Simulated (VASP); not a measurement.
Here is a VASP 6.6.1 calculation.

Contents of INCAR:

```
PREC = Accurate
ENCUT = 520
EDIFF = 1E-6
ISMEAR = -1
SIGMA = 0.05
LREAL = False
LASPH = True
NELM = 60
ALGO = Normal
ISIF = 2
LWAVE = False
LCHARG = False
GGA = PS
NBANDS = 32
```

Contents of KPOINTS:

```
regular mesh
0
Gamma
  7 7 7
```

POSCAR

```
TiZn3
1.0
    3.8534719805      0.0000000000      0.0000000000
    0.0000000000      3.8534719805      0.0000000000
    0.0000000000      0.0000000000      3.8534719805
Ti Zn
1 3
Direct
    0.0000000000      0.0000000000      0.0000000000
    0.0000000000      0.5000000000      0.5000000000
    0.5000000000      0.0000000000      0.5000000000
    0.5000000000      0.5000000000      0.0000000000
```

Potentials or basis: VASP PAW PBE potentials, release 64 (Ti_sv, Zn).

Launch:

```sh
$ cat potpaw_PBE.64/Ti_sv/POTCAR potpaw_PBE.64/Zn/POTCAR > POTCAR
$ mpirun -np 1 vasp_std > vasp.out
```

Predict the pressure.

0.3 GPa.

Estimate the band gap on the k mesh.

none (metal or under the smearing width).

Caveat: the PAW data sets were made with another functional, which shifts forces and pressure a little.

Cost: the PBEsol single point behind this (4 atoms in its input) took 30 s of wall time on one MPI rank of AMD EPYC 7R43 (Zen 3). The host was shared, so the time is rough.
